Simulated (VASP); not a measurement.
# Sr2SeS (R-3m) in VASP: single point with PBEsol

Aim: the single point of Sr2SeS with PBEsol.

Everything below comes from runs of VASP 6.6.1. Logs are shortened: lines on timing, memory, paths and dates and some standing lists are left out, and cuts for length are marked.

## 1. The cell of the first run

It takes space group R-3m (No. 166, trigonal). The conventional cell has a = 4.356 Å, b = 4.356 Å, c = 21.367 Å, α = 90.00°, β = 90.00°, γ = 120.00°. Sr (site symmetry 3m) has 3 S at 3.05 Å and 3 Se at 3.12 Å within 4.0 Å. Se (site symmetry -3m) has 6 Sr at 3.12 Å within 4.1 Å. S (site symmetry -3m) has 6 Sr at 3.05 Å within 4.0 Å.

## 2. Single point, PBEsol

Input file INCAR:

```
PREC     = Accurate       # precision mode
ENCUT    = 520            # plane-wave cutoff, eV
EDIFF    = 1E-6           # SCF threshold, eV
ISMEAR   = 0              # smearing method
SIGMA    = 0.05           # smearing width, eV
LREAL    = F              # projectors in reciprocal space
LASPH    = T              # aspherical terms in the spheres
NELM     = 100            # most SCF steps
ALGO     = Fast           # electronic algorithm
ISIF     = 2              # what is computed and relaxed
LWAVE    = F              # write WAVECAR
LCHARG   = F              # write CHGCAR
GGA      = PS             # functional
NBANDS   = 24             # bands
```

Input file KPOINTS:

```
regular mesh
0
Gamma
  9 9 9
```

Input file POSCAR:

```
Sr2SeS
1.0
    2.1781528691      1.2575571453      7.1221724763
   -2.1781528691      1.2575571453      7.1221724763
    0.0000000000     -2.5151142906      7.1221724763
Sr Se S
2 1 1
Direct
    0.2471840700      0.2471840700      0.2471840700
    0.7528159300      0.7528159300      0.7528159300
    0.0000000000      0.0000000000      0.0000000000
    0.5000000000      0.5000000000      0.5000000000
```

Potentials or basis: VASP PAW PBE potentials, release 64 (Sr_sv, Se, S).

The run is started by

```
> cat potpaw_PBE.64/Sr_sv/POTCAR potpaw_PBE.64/Se/POTCAR potpaw_PBE.64/S/POTCAR > POTCAR
> mpirun -np 1 vasp_std > vasp.out
```

OUTCAR:

```text
PREC = Accurate
   ENCUT = 520
   EDIFF = 1E-6
   ISMEAR = 0
   LREAL = F
   LASPH = T
   NELM = 100
   ISIF = 2
   GGA = PS

 ion  position               nearest neighbor table
   1  0.247  0.247  0.247-   4 3.05   4 3.05   4 3.05   3 3.12   3 3.12   3 3.12   2 4.26   2 4.26
                             2 4.26   2 4.46   2 4.46   2 4.46
   2  0.753  0.753  0.753-   4 3.05   4 3.05   4 3.05   3 3.12   3 3.12   3 3.12   1 4.26   1 4.26
                             1 4.26   1 4.46   1 4.46   1 4.46
   3  0.000  0.000  0.000-   2 3.12   1 3.12   2 3.12   2 3.12   1 3.12   1 3.12
   4  0.500  0.500  0.500-   1 3.05   2 3.05   1 3.05   1 3.05   2 3.05   2 3.05

  LATTYP: Found a trigonal (rhomboedric) cell.
 ALAT       =     7.5532205500
 COS(alpha) =     0.8336808041

  Lattice vectors:

 A1 = (   2.1781528691,   1.2575571453,   7.1221724763)
 A2 = (  -2.1781528691,   1.2575571453,   7.1221724763)
 A3 = (   0.0000000000,  -2.5151142906,   7.1221724763)

Analysis of symmetry for initial positions (statically):
=====================================================================
 Subroutine PRICEL returns:
 Original cell was already a primitive cell.

 Routine SETGRP: Setting up the symmetry group for a
 trigonal (rhombohedral) supercell.

 Subroutine GETGRP returns: Found 12 space group operations
 (whereof 12 operations were pure point group operations)
 out of a pool of 12 trial point group operations.

The static configuration has the point symmetry D_3d.

Analysis of symmetry for dynamics (positions and initial velocities):
=====================================================================
 Subroutine PRICEL returns:
 Original cell was already a primitive cell.

 Routine SETGRP: Setting up the symmetry group for a
 trigonal (rhombohedral) supercell.

 Subroutine GETGRP returns: Found 12 space group operations
 (whereof 12 operations were pure point group operations)
 out of a pool of 12 trial point group operations.

The dynamic configuration has the point symmetry D_3d.

 Subroutine INISYM returns: Found 12 space group operations
 (whereof 12 operations are pure point group operations),
 and found     1 'primitive' translations

----------------------------------------------------------------------------------------

                                     Primitive cell

  volume of cell :     117.0523

  direct lattice vectors                    reciprocal lattice vectors
     2.178152869  1.257557145  7.122172476     0.229552300  0.132532082  0.046802199
    -2.178152869  1.257557145  7.122172476    -0.229552300  0.132532082  0.046802199
     0.000000000 -2.515114291  7.122172476     0.000000000 -0.265064164  0.046802199

  length of vectors
     7.553220550  7.553220550  7.553220550     0.269164368  0.269164368  0.269164368

  position of ions in fractional coordinates (direct lattice)
     0.247184070  0.247184070  0.247184070
     0.752815930  0.752815930  0.752815930
     0.000000000  0.000000000  0.000000000
     0.500000000  0.500000000  0.500000000

  ion indices of the primitive-cell ions
   primitive index   ion index
                 1           1
                 2           2
                 3           3
                 4           4

----------------------------------------------------------------------------------------

 KPOINTS: regular mesh

Automatic generation of k-mesh.
 Grid dimensions read from file:
 generate k-points for:    9    9    9

 Generating k-lattice:

  Cartesian coordinates                     Fractional coordinates (reciprocal lattice)
     0.025505811  0.014725787  0.005200244     0.111111111  0.000000000  0.000000000
    -0.025505811  0.014725787  0.005200244     0.000000000  0.111111111  0.000000000
     0.000000000 -0.029451574  0.005200244     0.000000000  0.000000000  0.111111111

  Length of vectors
     0.029907152  0.029907152  0.029907152

  Shift w.r.t. Gamma in fractional coordinates (k-lattice)
     0.000000000  0.000000000  0.000000000

 Subroutine IBZKPT returns following result:
 ===========================================

 Found     85 irreducible k-points:

 Following reciprocal coordinates:
            Coordinates               Weight
  0.000000  0.000000  0.000000      1.000000
  0.111111  0.000000 -0.000000      6.000000
  0.222222  0.000000  0.000000      6.000000
  0.333333  0.000000 -0.000000      6.000000
  0.444444  0.000000  0.000000      6.000000
  0.111111  0.111111 -0.000000      6.000000
[... 16 lines left out ...]
 -0.333333  0.333333  0.000000      6.000000
  0.444444  0.444444  0.000000      6.000000
 [... further k-points ...]
   k-points           NKPTS =     85   k-points in BZ     NKDIM =     85   number of bands    NBANDS=     24
   number of dos      NEDOS =    301   number of ions     NIONS =      4
   total plane-waves  NPLWV = 175616
   dimension x,y,z NGX =    56 NGY =   56 NGZ =   56
   dimension x,y,z NGXF=   112 NGYF=  112 NGZF=  112
   ions per type =               2   1   1
   NGX,Y,Z   is equivalent  to a cutoff of  12.33, 12.33, 12.33 a.u.
   NGXF,Y,Z  is equivalent  to a cutoff of  24.65, 24.65, 24.65 a.u.
 SYSTEM =  unknown system
   PREC   = accura    normal or accurate (medium, high low for compatibility)
   ISTART =      0    job   : 0-new  1-cont  2-samecut
   ICHARG =      2    charge: 1-file 2-atom 10-const
   ISPIN  =      1    spin polarized calculation?
   LNONCOLLINEAR =      F non collinear calculations
   LSORBIT =      F    spin-orbit coupling
   LASPH  =      T    aspherical Exc in radial PAW
   ENCUT  =  520.0 eV  38.22 Ry    6.18 a.u.  14.04 14.04 14.04*2*pi/ulx,y,z
   NELM   =    100;   NELMIN=  2; NELMDL= -5     # of ELM steps
   EDIFF  = 0.1E-05   stopping-criterion for ELM
   LREAL  =      F    real-space projection
[... 7 lines left out ...]
   TEBEG  =    0.0;   TEEND  =   0.0 temperature during run
   PSTRESS=    0.0 pullay stress
   NELECT =      32.0000    total number of electrons
   NUPDOWN=      -1.0000    fix difference up-down
   EMIN   =  10.00;   EMAX   =-10.00  energy-range for DOS
   EFERMI =   0.00;   METHOD = LEGACY
   ISMEAR =     0;   SIGMA  =   0.05  broadening in eV -4-tet -1-fermi 0-gaus
   EFERMI_NEDOS =   21; number of points for ismear=-14 and -15
   IALGO  =     68    algorithm
   IMIX   =      4    mixing-type and parameters
     AMIX     =   0.40;   BMIX     =  1.00
     AMIX_MAG =   1.60;   BMIX_MAG =  1.00
  volume/ion in A,a.u.               =      29.26       197.48
  Fermi-wavevector in a.u.,A,eV,Ry     =   1.062506  2.007846 15.359887  1.128920
  Thomas-Fermi vector in A             =   2.197959
   LORBIT       =      0    0 simple, 1 ext, 2 COOP (PROOUT), +10 PAW based schemes
   GGA     = PS    functional components
   LHFCALC =     F    Hartree Fock is set to
   AEXX    =    0.0000 exact exchange contribution
   IVDW    =     0    specifies the selected vdW correction
   LEPSILON=     F    determine dielectric tensor
   LRPA    =     F    only Hartree local field effects (RPA)
 non-spin polarized calculation
 RMM-DIIS sequential band-by-band and
 Gauss-broadening in eV      SIGMA  =   0.05
  energy-cutoff  :      520.00
  volume of cell :      117.05
 maximum number of plane-waves:      3176
   NGX = 29   NGY = 29   NGZ = 29

 number of electron      31.9999999 magnetization

 Free energy of the ion-electron system (eV)
  ---------------------------------------------------
  ext. energy  EPLUGINS =         0.00000000
  ---------------------------------------------------
  free energy    TOTEN  =       -20.37866586 eV

  energy without entropy =      -20.37866586  energy(sigma->0) =      -20.37866586

 E-fermi :   1.8361     XC(G=0):  -8.9909

 val. band max:        1.6266747350   @ k =   0.0000   0.0000   0.0000
 cond. band min:       3.8245203555   @ k =  -0.4444  -0.4444   0.1111
 fundamental gap:      2.1978456205
 Fermi energy:         1.8361425752

 k-point     1 :       0.0000    0.0000    0.0000
  band No.  band energies     occupation
      1     -32.1111      2.00000
      2     -32.0970      2.00000
      3     -14.4174      2.00000
      4     -14.1133      2.00000
      5     -14.1133      2.00000
      6     -14.0950      2.00000
[... 16 lines left out ...]
     23       6.5567      0.00000
     24       7.6224      0.00000

 k-point     2 :       0.1111    0.0000   -0.0000
  band No.  band energies     occupation
      1     -32.1096      2.00000
      2     -32.0964      2.00000
      3     -14.3977      2.00000
      4     -14.1344      2.00000
      5     -14.1273      2.00000
      6     -14.1177      2.00000
[... 16 lines left out ...]
     23       7.0621      0.00000
     24       7.3666      0.00000

 k-point     3 :       0.2222    0.0000    0.0000
  band No.  band energies     occupation
      1     -32.1057      2.00000
      2     -32.0950      2.00000
      3     -14.3471      2.00000
      4     -14.2049      2.00000
      5     -14.1862      2.00000
      6     -14.1287      2.00000
[... 16 lines left out ...]
     23       7.1264      0.00000
     24       7.9796      0.00000

 k-point     4 :       0.3333    0.0000   -0.0000
  band No.  band energies     occupation
      1     -32.1009      2.00000
      2     -32.0939      2.00000
      3     -14.3007      2.00000
      4     -14.2748      2.00000
      5     -14.2375      2.00000
      6     -14.1408      2.00000
[... 16 lines left out ...]
     23       7.8210      0.00000
     24       7.9986      0.00000

 k-point     5 :       0.4444    0.0000    0.0000
  band No.  band energies     occupation
      1     -32.0967      2.00000
      2     -32.0941      2.00000
      3     -14.3283      2.00000
      4     -14.3078      2.00000
      5     -14.2044      2.00000
      6     -14.1556      2.00000
[... 451 lines left out ...]
 k-point    22 :      -0.4444    0.3333   -0.0000
  band No.  band energies     occupation
      1     -32.0959      2.00000
      2     -32.0932      2.00000
      3     -14.3575      2.00000
      4     -14.2729      2.00000
      5     -14.2323      2.00000
      6     -14.1632      2.00000
[... 16 lines left out ...]
     23       8.4311      0.00000
     24       8.5224      0.00000

 k-point    23 :      -0.3333    0.3333    0.0000
  band No.  band energies     occupation
      1     -32.0940      2.00000
      2     -32.0940      2.00000
      3     -14.3087      2.00000
      4     -14.2933      2.00000
      5     -14.2387      2.00000
      6     -14.2011      2.00000
[... 16 lines left out ...]
     23       8.3390      0.00000
     24       8.4745      0.00000

 k-point    24 :       0.4444    0.4444    0.0000
  band No.  band energies     occupation
      1     -32.0978      2.00000
      2     -32.0931      2.00000
      3     -14.4075      2.00000
      4     -14.2919      2.00000
      5     -14.1773      2.00000
      6     -14.1718      2.00000
[... 16 lines left out ...]
     23       8.0060      0.00000
     24       8.7571      0.00000

 [... further k-points ...]

------------------------ aborting loop because EDIFF is reached ----------------------------------------

  FORCE on cell =-STRESS in cart. coord.  units (eV):
  Direction    XX          YY          ZZ          XY          YZ          ZX
  --------------------------------------------------------------------------------------
  -------------------------------------------------------------------------------------
  Total       -1.1756240     -1.1756240     -1.1737003      0.0000000     -0.0000000     -0.0000000
  in kB      -16.0915997    -16.0915997    -16.0652685      0.0000000     -0.0000000     -0.0000000
  external PRESSURE =     -16.0828227 kB  Pullay stress =       0.0000000 kB

 VOLUME and BASIS-vectors are now :
 -----------------------------------------------------------------------------
  energy-cutoff  :      520.00
  volume of cell :      117.05
      direct lattice vectors                 reciprocal lattice vectors
     2.178152869  1.257557145  7.122172476     0.229552300  0.132532082  0.046802199
    -2.178152869  1.257557145  7.122172476    -0.229552300  0.132532082  0.046802199
     0.000000000 -2.515114291  7.122172476     0.000000000 -0.265064164  0.046802199

 POSITION                                       TOTAL-FORCE (eV/Angst)
 -----------------------------------------------------------------------------------
      0.00000      0.00000      5.28146        -0.000000      0.000000      0.003138
      0.00000      0.00000     16.08505        -0.000000     -0.000000     -0.003138
      0.00000      0.00000      0.00000        -0.000000     -0.000000     -0.000000
      0.00000      0.00000     10.68326         0.000000     -0.000000     -0.000000
 -----------------------------------------------------------------------------------
    total drift:                               -0.000000     -0.000000      0.000000

  FREE ENERGIE OF THE ION-ELECTRON SYSTEM (eV)
  ---------------------------------------------------
  free  energy   TOTEN  =       -20.3786658570 eV

  energy  without entropy=      -20.3786658570  energy(sigma->0) =      -20.37866586
```

It took 14 min on 1 thread of Intel Xeon Platinum 8488C (Sapphire Rapids), shared host; peak memory 0.6 GiB.

What came out:

- Free energy: -20.3787 eV
- Pressure: -1.6 GPa
- Largest force: 0.003 eV/Å
- Band gap on the k mesh: 2.20 eV (least direct gap 2.72 eV)

Forces in eV/Å, atoms in the order of the input:
```
Sr   0.000  0.000  0.003
Sr   0.000  0.000 -0.003
Se   0.000  0.000  0.000
S    0.000  0.000  0.000
```

Caveat: the PAW data sets were made with another functional, which shifts forces and pressure a little. A k mesh can miss the band edges.
